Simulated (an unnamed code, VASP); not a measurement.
# PbS: VASP beside the unnamed code

Wanted: the spread between two codes on one cell, functional and k mesh. The cell is taken from a series of VASP runs on this material, whose earlier steps may have relaxed, scaled or displaced it; both programs get it as it stands. Other levels of theory on this material are compared in a session of their own.

Main program and level: unnamed code; plane waves, with VASP 6.6.1 beside it; band structure at LDA, spin-orbit coupling.

**1. The starting structure**

Symmetry: R3m, No. 160, trigonal system. Conventional cell: a = 4.225 Å, b = 4.225 Å, c = 10.356 Å, α = 90.00°, β = 90.00°, γ = 120.00°. Nearest to Pb lie 6 S at 2.96 to 3.02 Å. Nearest to S lie 6 Pb at 2.96 to 3.02 Å. Farther neighbours and most contacts between anions are not listed.

Coordinates:

```xyz
2
Lattice="2.1127 1.2197 3.4519 -2.1127 1.2197 3.4519 0.0000 -2.4395 3.4519" Properties=species:S:1:pos:R:3 pbc="T T T"
Pb    0.0000    0.0000    0.2013
S     0.0000    0.0000    5.4364
```

**2. VASP: band structure, LDA, spin-orbit coupling**

The same path points are solved in both programs, so levels can be compared one by one.

Lines of VASP's logs that name or quote its potential files are left out.

The input, INCAR:

```
SYSTEM = PbS
PREC = Accurate
ENCUT = 400
EDIFF = 1E-06
NELM = 100
ISMEAR = 0
SIGMA = 0.02
LREAL = .FALSE.
ALGO = Normal
GGA = CA
LNONCOLLINEAR = .TRUE.
MAGMOM = 0 0 0 0 0 0
NBANDS = 32
GGA_COMPAT = .FALSE.
LASPH = .TRUE.
LSORBIT = .TRUE.
LORBIT = 11
LWAVE = .FALSE.
LCHARG = .FALSE.
KPAR = 4
ISIF = 2
```

The input, POSCAR:

```
PbS
1.0
    2.1126620170      1.2197459840      3.4519160000
   -2.1126620170      1.2197459840      3.4519160000
    0.0000000000     -2.4394919680      3.4519160000
Pb S
1 1
Direct
    0.0194340000      0.0194340000      0.0194340000
    0.5249640000      0.5249640000      0.5249640000
```

The input, KPOINTS:

```
Automatic mesh
0
Gamma
8 8 8
0 0 0
```

The input, KPOINTS_OPT:

```
Line mode
16
Line-mode
Reciprocal
  0.00000000   0.00000000   0.00000000 GAMMA
  0.50000000   0.00000000   0.00000000 L

  0.50000000   0.00000000   0.00000000 L
  0.50000000   0.24990571  -0.24990571 B1

  0.75009429   0.50000000   0.24990571 B
  0.50000000   0.50000000   0.50000000 Z

  0.50000000   0.50000000   0.50000000 Z
  0.00000000   0.00000000   0.00000000 GAMMA

  0.00000000   0.00000000   0.00000000 GAMMA
  0.37495286   0.00000000  -0.37495286 X

  0.62504714   0.37495286   0.00000000 Q
  0.50000000   0.50000000   0.00000000 F

  0.50000000   0.50000000   0.00000000 F
  0.62504714   0.62504714   0.24990571 P1

  0.62504714   0.62504714   0.24990571 P1
  0.50000000   0.50000000   0.50000000 Z

  0.50000000   0.00000000   0.00000000 L
  0.75009429   0.37495286   0.37495286 P
```

The projector-augmented-wave data sets are Pb_d and S (LDA family, release 64).

The run is started by

```sh
$ mpirun -np 4 vasp_ncl
```

Numbers of over 12 decimals in the logs are rounded to 6 here.

The log of the run:

```text
[banner, memory and clock lines left out]
running    4 mpi-ranks, on    1 nodes
 distrk:  each k-point on    1 cores,    4 groups
 distr:  one band on    1 cores,    1 groups

 POSCAR found type information on POSCAR PbS
 POSCAR found :  2 types and       2 ions
 LDA part: xc-table for (Slater(with rela. corr.)+CA(PZ))
 , standard interpolation
 POSCAR, INCAR and KPOINTS ok, starting setup
 FFT: planning ... GRIDC
 FFT: planning ... GRID_SOFT
 FFT: planning ... GRID
 WAVECAR not read
 entering main loop
       N       E                     dE             d eps       ncg     rms          rms(c)
DAV:   1     0.192435420273E+03    0.19244E+03   -0.77152E+03  7680   0.112E+03
DAV:   2     0.947119423880E+01   -0.18296E+03   -0.17431E+03  8080   0.339E+02
DAV:   3    -0.993088706568E+01   -0.19402E+02   -0.18969E+02 10024   0.130E+02
DAV:   4    -0.107271282502E+02   -0.79624E+00   -0.79518E+00  9024   0.287E+01
DAV:   5    -0.107664306092E+02   -0.39302E-01   -0.39299E-01 11752   0.614E+00    0.425E+00
DAV:   6    -0.103564664134E+02    0.40996E+00   -0.10203E+00 11096   0.836E+00    0.280E+00
DAV:   7    -0.103577102058E+02   -0.12438E-02   -0.13846E-01  9432   0.201E+00    0.179E+00
DAV:   8    -0.103559869083E+02    0.17233E-02   -0.28304E-02 10320   0.170E+00    0.670E-01
DAV:   9    -0.103536536422E+02    0.23333E-02   -0.63446E-03 11176   0.736E-01    0.210E-01
DAV:  10    -0.103536678254E+02   -0.14183E-04   -0.10565E-03 10128   0.223E-01    0.509E-02
DAV:  11    -0.103536770983E+02   -0.92730E-05   -0.83507E-05  9600   0.600E-02    0.318E-02
DAV:  12    -0.103536755781E+02    0.15202E-05   -0.11729E-05  9352   0.318E-02    0.360E-03
DAV:  13    -0.103536752584E+02    0.31975E-06   -0.15234E-06  7072   0.169E-02
   1 F= -.10353675E+02 E0= -.10353675E+02  d E =-.144308E-06  mag=    -0.0000    -0.0000     0.0000
 Start KPOINTS_OPT (optional k-point list driver)
k-point batch [1-120\144]
       N       E                     dE             ncg
DAV:   1     0.101831065782E+05   -0.40232E+05     7680
DAV:   2    -0.115782027208E+05   -0.21761E+05     7920
DAV:   3    -0.138510393190E+05   -0.22728E+04     9984
DAV:   4    -0.139410385417E+05   -0.89999E+02     9048
DAV:   5    -0.139453908283E+05   -0.43523E+01    11608
DAV:   6    -0.139454863380E+05   -0.95510E-01     9976
DAV:   7    -0.139454879813E+05   -0.16433E-02    11648
DAV:   8    -0.139454880037E+05   -0.22404E-04     8848
DAV:   9    -0.139454880043E+05   -0.65295E-06     6384
k-point batch [121-144\144]
       N       E                     dE             ncg
DAV:   1     0.459796397383E+05   -0.10410E+05     1536
DAV:   2     0.416827989680E+05   -0.42968E+04     1592
DAV:   3     0.412355106792E+05   -0.44729E+03     1952
DAV:   4     0.412164540003E+05   -0.19057E+02     1816
DAV:   5     0.412155309988E+05   -0.92300E+00     2280
DAV:   6     0.412155053448E+05   -0.25654E-01     2040
DAV:   7     0.412155049298E+05   -0.41502E-03     2288
DAV:   8     0.412155049237E+05   -0.60643E-05     1720
DAV:   9     0.412155049235E+05   -0.17426E-06     1320
```

From OUTCAR (step 2):

```text
ion  position               nearest neighbor table
   1  0.019  0.019  0.019-   2 2.96   2 2.96   2 2.96   2 3.02   2 3.02   2 3.02
   2  0.525  0.525  0.525-   1 2.96   1 2.96   1 2.96   1 3.02   1 3.02   1 3.02

  LATTYP: Found a trigonal (rhomboedric) cell.
 ALAT       =     4.2269191067
 COS(alpha) =     0.5003772895

 Subroutine GETGRP returns: Found  6 space group operations
 (whereof  6 operations were pure point group operations)

The static configuration has the point symmetry C_3v.

 Found    120 irreducible k-points:

   k-points           NKPTS =    120   k-points in BZ     NKDIM =    120   number of bands    NBANDS=     32

   dimension x,y,z NGX =    28 NGY =   28 NGZ =   28
   dimension x,y,z NGXF=    56 NGYF=   56 NGZF=   56

   ENCUT  =  400.0 eV  29.40 Ry    5.42 a.u.   6.89  6.89  6.89*2*pi/ulx,y,z

   NELECT =      20.0000    total number of electrons

 k-points in reciprocal lattice and weights: Automatic mesh
   0.00000000  0.00000000  0.00000000       0.002
   0.12500000  0.00000000  0.00000000       0.006
  -0.12500000 -0.00000000  0.00000000       0.006
   0.25000000  0.00000000  0.00000000       0.006
  -0.25000000 -0.00000000  0.00000000       0.006
   0.37500000  0.00000000 -0.00000000       0.006
  -0.37500000 -0.00000000  0.00000000       0.006
   0.50000000  0.00000000  0.00000000       0.006
   0.12500000  0.12500000  0.00000000       0.006
[...]
-0.37500000  0.50000000  0.37500000       0.012
   0.50000000  0.50000000  0.50000000       0.002

 average (electrostatic) potential at core
       1 -91.8427       2 -86.4030

 E-fermi :   5.2204

 k-point     1 :       0.0000    0.0000    0.0000
  band No.  band energies     occupation
    ...
     16       2.9395      1.00000
     17       3.2820      1.00000
     18       3.2820      1.00000
     19       3.2847      1.00000
     20       3.2847      1.00000
     21       8.7305      0.00000
     22       8.7305      0.00000
     23      10.9865      0.00000
     24      10.9865      0.00000
     25      11.0106      0.00000
    ...

 k-point     2 :       0.1250    0.0000    0.0000
  band No.  band energies     occupation
    ...
     16       3.0540      1.00000
     17       3.3148      1.00000
     18       3.3149      1.00000
     19       3.5188      1.00000
     20       3.5391      1.00000
     21       8.0820      0.00000
     22       8.1461      0.00000
     23       9.7182      0.00000
     24       9.8248      0.00000
     25      10.1648      0.00000
    ...

 k-point     3 :      -0.1250   -0.0000    0.0000
  band No.  band energies     occupation
    ...
     16       3.0540      1.00000
     17       3.3148      1.00000
     18       3.3149      1.00000
     19       3.5188      1.00000
     20       3.5391      1.00000
     21       8.0820      0.00000
     22       8.1461      0.00000
     23       9.7182      0.00000
     24       9.8248      0.00000
     25      10.1648      0.00000
    ...

  Total       -1.3250118     -1.3250118     -1.3161198      0.0000000      0.0000000      0.0000000
  in kB      -39.7758464    -39.7758464    -39.5089150      0.0000000      0.0000000      0.0000000
  external PRESSURE =     -39.6868693 kB  Pullay stress =       0.0000000 kB

  energy-cutoff  :      400.00
  volume of cell :       53.37
      direct lattice vectors                 reciprocal lattice vectors
     2.112662017  1.219745984  3.451916000     0.236668239  0.136640472  0.096564729
    -2.112662017  1.219745984  3.451916000    -0.236668239  0.136640472  0.096564729
     0.000000000 -2.439491968  3.451916000     0.000000000 -0.273280943  0.096564729

 POSITION                                       TOTAL-FORCE (eV/Angst)
 -----------------------------------------------------------------------------------
      0.00000      0.00000      0.20125         0.000000     -0.000000     -0.019384
      0.00000      0.00000      5.43639         0.000000      0.000000      0.019384
 -----------------------------------------------------------------------------------
    total drift:                               -0.000000      0.000000      0.001102

  FREE ENERGIE OF THE ION-ELECTRON SYSTEM (eV)
  ---------------------------------------------------
  free  energy   TOTEN  =       -10.3536752584 eV

  energy  without entropy=      -10.3536751141  energy(sigma->0) =      -10.35367519

 Spin-Orbit-Coupling matrix elements
 Ion:    1  E_soc:     -0.8264435
 Ion:    2  E_soc:     -0.0043336

 total charge
# of ion       s       p       d       tot
------------------------------------------
    1        1.470   0.539   9.839  11.848
    2        1.356   2.293   0.000   3.648
--------------------------------------------------
tot          2.825   2.831   9.839  15.496

 magnetization (x)
# of ion       s       p       d       tot
------------------------------------------
    1        0.000   0.000   0.000   0.000
    2        0.000   0.000   0.000   0.000
--------------------------------------------------
tot          0.000   0.000   0.000   0.000

 magnetization (y)
# of ion       s       p       d       tot
------------------------------------------
    1        0.000   0.000   0.000   0.000
    2        0.000   0.000   0.000   0.000
--------------------------------------------------
tot          0.000   0.000   0.000   0.000

 magnetization (z)
# of ion       s       p       d       tot
------------------------------------------
    1        0.000   0.000   0.000   0.000
    2        0.000   0.000   0.000   0.000
--------------------------------------------------
tot          0.000   0.000   0.000   0.000

[... 3 further parts left out ...]
```

The run ends at a pressure of -3.97 GPa, with forces up to 0.019 eV/Å.

(Part 1 of 2 ends here.)

[Lines on the potential files, build, host, timing and source positions are cut from VASP's logs without a mark.]

[Logs are printed without paths, hosts, clocks, repeated set-up lines and the standing remarks that a program may print on its own settings, such as how far it seeks lower states.]

[Hosts, paths, dates, database ids (printed as entryN), source tags and the programs' standing remarks are cut or masked in the printed files.]
